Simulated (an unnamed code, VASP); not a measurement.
## CaC2 in two plane-wave programs

Wanted: the spread between two codes on one cell, functional and k mesh.

Method: plane waves, with VASP 6.6.1 beside it; single point at r2SCAN, in the unnamed code.

## (1) The structure

Symmetry: C2/m, No. 12, monoclinic system. Conventional cell: a = 7.158 Å, b = 3.831 Å, c = 7.416 Å, α = 90.00°, β = 106.97°, γ = 90.00°. C has 1 C at 1.25 Å and 4 Ca at 2.61 to 2.77 Å nearest. Ca has 9 C at 2.57 to 2.92 Å nearest. Nearest to C lie 1 C at 1.25 Å and 5 Ca at 2.57 to 2.92 Å. Farther neighbours are not listed.

## (2) the unnamed code: single point, r2SCAN

The unnamed code runs on its default PAW (the set named soft_2) files.

A single point gives forces, pressure and levels at one fixed geometry, so differences don't come from the geometry; what else differs is listed under the comparison.

input.yaml reads:

```yaml
crystal:
  lattice:
    - [7.1577978666, -3.83058725, 0.0]
    - [7.1577978666, 3.83058725, 0.0]
    - [-2.1642492833, 0.0, 7.0929296546]
  atoms:
    - { symbol: C, position: [0.039611215, 0.039611215, 0.56430753] }
    - { symbol: Ca, position: [0.398704665, 0.398704665, 0.75351035] }
    - { symbol: Ca, position: [0.398704665, 0.898704665, 0.75351035] }
    - { symbol: Ca, position: [0.898704665, 0.398704665, 0.75351035] }
    - { symbol: Ca, position: [0.898704665, 0.898704665, 0.75351035] }
    - { symbol: Ca, position: [0.101295335, 0.101295335, 0.24648965] }
    - { symbol: Ca, position: [0.101295335, 0.601295335, 0.24648965] }
    - { symbol: Ca, position: [0.601295335, 0.101295335, 0.24648965] }
    - { symbol: Ca, position: [0.601295335, 0.601295335, 0.24648965] }
    - { symbol: C, position: [0.039611215, 0.539611215, 0.56430753] }
    - { symbol: C, position: [0.539611215, 0.039611215, 0.56430753] }
    - { symbol: C, position: [0.539611215, 0.539611215, 0.56430753] }
    - { symbol: C, position: [0.460388785, 0.460388785, 0.43569247] }
    - { symbol: C, position: [0.460388785, 0.960388785, 0.43569247] }
    - { symbol: C, position: [0.960388785, 0.460388785, 0.43569247] }
    - { symbol: C, position: [0.960388785, 0.960388785, 0.43569247] }
    - { symbol: C, position: [0.225928945, 0.225928945, 0.05825021] }
    - { symbol: C, position: [0.225928945, 0.725928945, 0.05825021] }
    - { symbol: C, position: [0.725928945, 0.225928945, 0.05825021] }
    - { symbol: C, position: [0.725928945, 0.725928945, 0.05825021] }
    - { symbol: C, position: [0.274071055, 0.274071055, 0.94174979] }
    - { symbol: C, position: [0.274071055, 0.774071055, 0.94174979] }
    - { symbol: C, position: [0.774071055, 0.274071055, 0.94174979] }
    - { symbol: C, position: [0.774071055, 0.774071055, 0.94174979] }
hamiltonian:
  xc: r2scan
  pseudopotentials: { kind: paw }
kpoints:
  mp_grid: { grid: [3, 3, 2] }
scf:
  occupations: { method: gaussian, width: 0.05 }
  n_extra_bands: 10
output:
  forces: true
  stress: true
  eigenvalues: true
```

Started as:

```console
$ dft run input.yaml --threads 4 --pin off --max-ram 18432MiB --backend cpu --events-out ev --progress --plain --runs-dir out
```

Numbers of over 12 decimals in the logs are rounded to 6 here.

Log:

```text
scf.n_extra_bands = 10 over 72 filled bands (N_el = 144.0): the run solves 82 bands
Engine: dft, aarch64-unknown-linux-gnu
Pseudopotentials: kind: paw
Pseudopotential: C, paw, valence charge 4, recommended cutoff 500 eV (meta_gga), C.paw
Pseudopotential: Ca, paw, valence charge 10, recommended cutoff 500 eV (meta_gga), Ca.paw
Functional definition: r2SCAN
  parameter k0 = 0.174
  parameter k1 = 0.065
  parameter a1 = 4.9479
  exchange = r2scan_x(k0 = k0, k1 = k1, a1 = a1)
  correlation = r2scan_c
Crystal: 24 atoms, lattice volume = 388.956 Å³
Basis set: ecut = 500 eV, 9881 PW (Γ), exchange–correlation on 240×240×240 points (64 copies of the dense FFT grid, shifted against one another)
Bands: 82, of which v1, the nominal top of the filled ones, is band 72 counted from 1 (71 counted from 0)
Symmetry: 16 space group operations
Space group: C2/m (ITA 12), of the structure as read, at distance tolerance 7.3e-5 Å
k-points: 8 of 18
Non-local potential: C, projectors of the file, l = 0: 2, l = 1: 2, l = 2: 1
Non-local potential: Ca, projectors of the file, l = 0: 3, l = 1: 2, l = 2: 2
PAW form: soft (Blöchl's): semilocal exchange-correlation on the pseudo side does not see the compensation charge
PAW frozen core: C, regenerated for the run's functional (the file was generated under x = pbe(κ = 0.804, μ = 0.219515), c = pbe(β = 0.066725))
PAW frozen core: Ca, regenerated for the run's functional (the file was generated under x = pbe(κ = 0.804, μ = 0.219515), c = pbe(β = 0.066725))
PAW one-centre angular grid: C, 302 points (default); XC on 239 of its mesh's 2573 points in the sphere
PAW one-centre angular grid: Ca, 302 points (default); XC on 160 Gauss nodes
Initial density: superposition of atomic densities (neutral atoms: chi_scale 0, normalization atom), corrected by the library's trained network
Initial wavefunctions: pseudopotential atomic-orbital guess
Functional: x = r2scan, c = r2scan; τ floored in thin density (d = 2e-4 eV/Å³)
SCF iter   1: F=—  HF=-18603.333409 eV  |F-HF|=—  |Δ(HF+E_count)|=         —  Δρ=5.87e-3  dr2=1.09e-1  dr2_τ=2.60e0  ethr=1.77e-3  ⟨swp⟩=9.5  Hψ=2897  notcnv=0  defer=1
preconditioner: auto → Resta (q_TF=auto, 2.312 Å⁻¹)  ε∞=3.1  [insulator: Δε(μ)=2.686 eV  Ē_g=14.535 eV  σ=0.050 eV  W_gap=1.00  n_scr=76 (ndim 8)  ℏωp=21.3 eV  f_vac=0.000  D(μ)=0.00/eV (n_scr^D=0)  ε∞_Penn≈3.1]
SCF iter   2: F=—  HF=-18603.533951 eV  |F-HF|=—  |Δ(HF+E_count)|=   2.01e-1  Δρ=3.51e-3  dr2=3.08e-2  dr2_τ=1.07e-3  ethr=7.55e-5  ⟨swp⟩=2.2  Hψ=1389  notcnv=0  defer=33
SCF iter   3: F=—  HF=-18603.512541 eV  |F-HF|=—  |Δ(HF+E_count)|=   2.14e-2  Δρ=4.63e-4  dr2=1.40e-3  dr2_τ=2.50e-4  ethr=2.14e-5  ⟨swp⟩=2.0  Hψ=1182  notcnv=0  defer=33
SCF iter   4: F=—  HF=-18603.512471 eV  |F-HF|=—  |Δ(HF+E_count)|=   6.96e-5  Δρ=1.74e-4  dr2=1.12e-4  dr2_τ=1.69e-5  ethr=9.69e-7  ⟨swp⟩=2.9  Hψ=1167  notcnv=0  defer=33
SCF iter   5: F=—  HF=-18603.512497 eV  |F-HF|=—  |Δ(HF+E_count)|=   2.55e-5  Δρ=4.00e-5  dr2=8.31e-6  dr2_τ=6.42e-7  ethr=7.75e-8  ⟨swp⟩=2.0  Hψ=926  notcnv=0  defer=33
SCF iter   6: F=—  HF=-18603.512172 eV  |F-HF|=—  |Δ(HF+E_count)|=   3.25e-4  Δρ=7.88e-6  dr2=2.76e-7  dr2_τ=1.47e-8  ethr=5.77e-9  ⟨swp⟩=2.0  Hψ=1100  notcnv=0  defer=33
SCF iter   7: F=-18603.512172 eV  HF=-18603.512172 eV  |F-HF|=3.85e-9  |Δ(HF+E_count)|=   1.66e-7  Δρ=1.80e-6  dr2=1.29e-8  dr2_τ=2.24e-9  ethr=6.94e-11  ⟨swp⟩=12.0  Hψ=2887  notcnv=0
SCF 1 converged in 7 iterations: F = -18603.512172 eV  dr2 = 1.29e-8
  greatest PAW one-centre occupation: 0.995 electrons in one spin orbital (limit 2), on the Ca atom at site 8 (counted from 0), in its partial waves of l = 0
SCF converged after 7 iterations
Free energy (F): -18603.512172 eV
Harris-Foulkes:  -18603.512172 eV  (|F-HF|=3.85e-9)
Internal energy: -18603.512172 eV  (E = F + TS)
E sigma→0 (E₀):  -18603.512172 eV
Fermi energy:    5.278824 eV
--- Per-component energies (eV) ---
  E_band       = -1340.555914
  E_kinetic    = 3605.401146
  E_local      = -7755.378005  (includes V_loc(G=0)·N_el)
  E_nonlocal   = 947.974060
  E_hartree    = 2439.373188
  E_xc         = -1839.760685
  E_vxc        = -2579.658180  (∫ρ·V_xc dr)
  E_paw        = -8517.262247  (= ΣΔE_a)
  E_vpaw       = -588.037401  (= ΣTr[D̂ρ^β])
  E_aug_tail   = 0.000020  (compensation charges beyond the density's cutoff)
  E_vtau       = 150.395529  (kinetic-family band-sum trace: ∫τ·v_τ [+ j·A + Jᵃ·Aᵃ] dr)
  E_ewald      = -7481.697947
  E_core_change = -2.161702  (= ΣΔE_core)
  E_smearing   = -0.000000  (= −TS)
  E_closure    = 0.000000  (closes the sum)
  Σ components = -18603.512172   (vs F -18603.512172, Δ=0.00e0)
--- Forces (eV/Å), atoms counted from 1 ---
  atom   1  C     -0.11012039     0.00000000    -0.11162208
  atom   2  Ca    -0.01347161     0.00000000    -0.00724655
  atom   3  Ca    -0.01347161     0.00000000    -0.00724655
  atom   4  Ca    -0.01347161     0.00000000    -0.00724655
  atom   5  Ca    -0.01347161     0.00000000    -0.00724655
  atom   6  Ca     0.01347161    -0.00000000     0.00724655
  atom   7  Ca     0.01347161    -0.00000000     0.00724655
  atom   8  Ca     0.01347161     0.00000000     0.00724655
  atom   9  Ca     0.01347161    -0.00000000     0.00724655
  atom  10  C     -0.11012039    -0.00000000    -0.11162208
  atom  11  C     -0.11012039    -0.00000000    -0.11162208
  atom  12  C     -0.11012039    -0.00000000    -0.11162208
  atom  13  C      0.11012039     0.00000000     0.11162208
  atom  14  C      0.11012039    -0.00000000     0.11162208
  atom  15  C      0.11012039    -0.00000000     0.11162208
  atom  16  C      0.11012039     0.00000000     0.11162208
  atom  17  C      0.12097306    -0.00000000    -0.10243961
  atom  18  C      0.12097306    -0.00000000    -0.10243961
  atom  19  C      0.12097306     0.00000000    -0.10243961
  atom  20  C      0.12097306     0.00000000    -0.10243961
  atom  21  C     -0.12097306    -0.00000000     0.10243961
  atom  22  C     -0.12097306    -0.00000000     0.10243961
  atom  23  C     -0.12097306     0.00000000     0.10243961
  atom  24  C     -0.12097306     0.00000000     0.10243961
  max |Σ_I F_I| component: 8.33e-17 eV/Å
--- Stress (GPa, compression-positive) ---
       -0.433741       0.000000      -0.026251
        0.000000      -0.235094      -0.000000
       -0.026251      -0.000000      -0.535885
  P = ⅓ Tr σ = -0.4016 GPa (-4.016 kbar)
--- Band table (eV; the first three rows and the last of 8) ---
  k-point 0: bands = [... 68 lower, 3.7146, 3.7146, 3.7757, 3.8575, 7.5313, 7.5898, 7.5898, 8.1546, ... 6 higher]
  k-point 1: bands = [... 68 lower, 3.7626, 3.7914, 3.8355, 3.9359, 6.6224, 6.6224, 8.0469, 8.3807, ... 6 higher]
  k-point 2: bands = [... 68 lower, 3.6650, 3.6863, 3.8579, 3.9171, 7.6674, 7.7630, 7.9622, 8.3702, ... 6 higher]
  k-point 7: bands = [... 68 lower, 3.7068, 3.7669, 3.8212, 3.8212, 7.3677, 8.0829, 8.0829, 8.1517, ... 6 higher]
```

Run time: 10 s. Hardware: 4 threads of Arm Neoverse V2, shared host; peak memory 2 GiB; 39 s of CPU time.

Reading the cycles: dr2 is the Hartree energy of the density residual (eV), the measure of convergence; HF is the Harris–Foulkes estimate of the energy, which meets the free energy F at convergence.

The run ends at a pressure of -0.40 GPa, with forces up to 0.16 eV/Å.

(Part 1 of 2 ends here.)

[Lines on the potential files, build, host, timing and source positions are cut from VASP's logs without a mark.]

[Logs are printed without paths, hosts, clocks, repeated set-up lines and the standing remarks that a program may print on its own settings, such as how far it seeks lower states.]

[Hosts, paths, dates, database ids (printed as entryN), source tags and the programs' standing remarks are cut or masked in the printed files.]
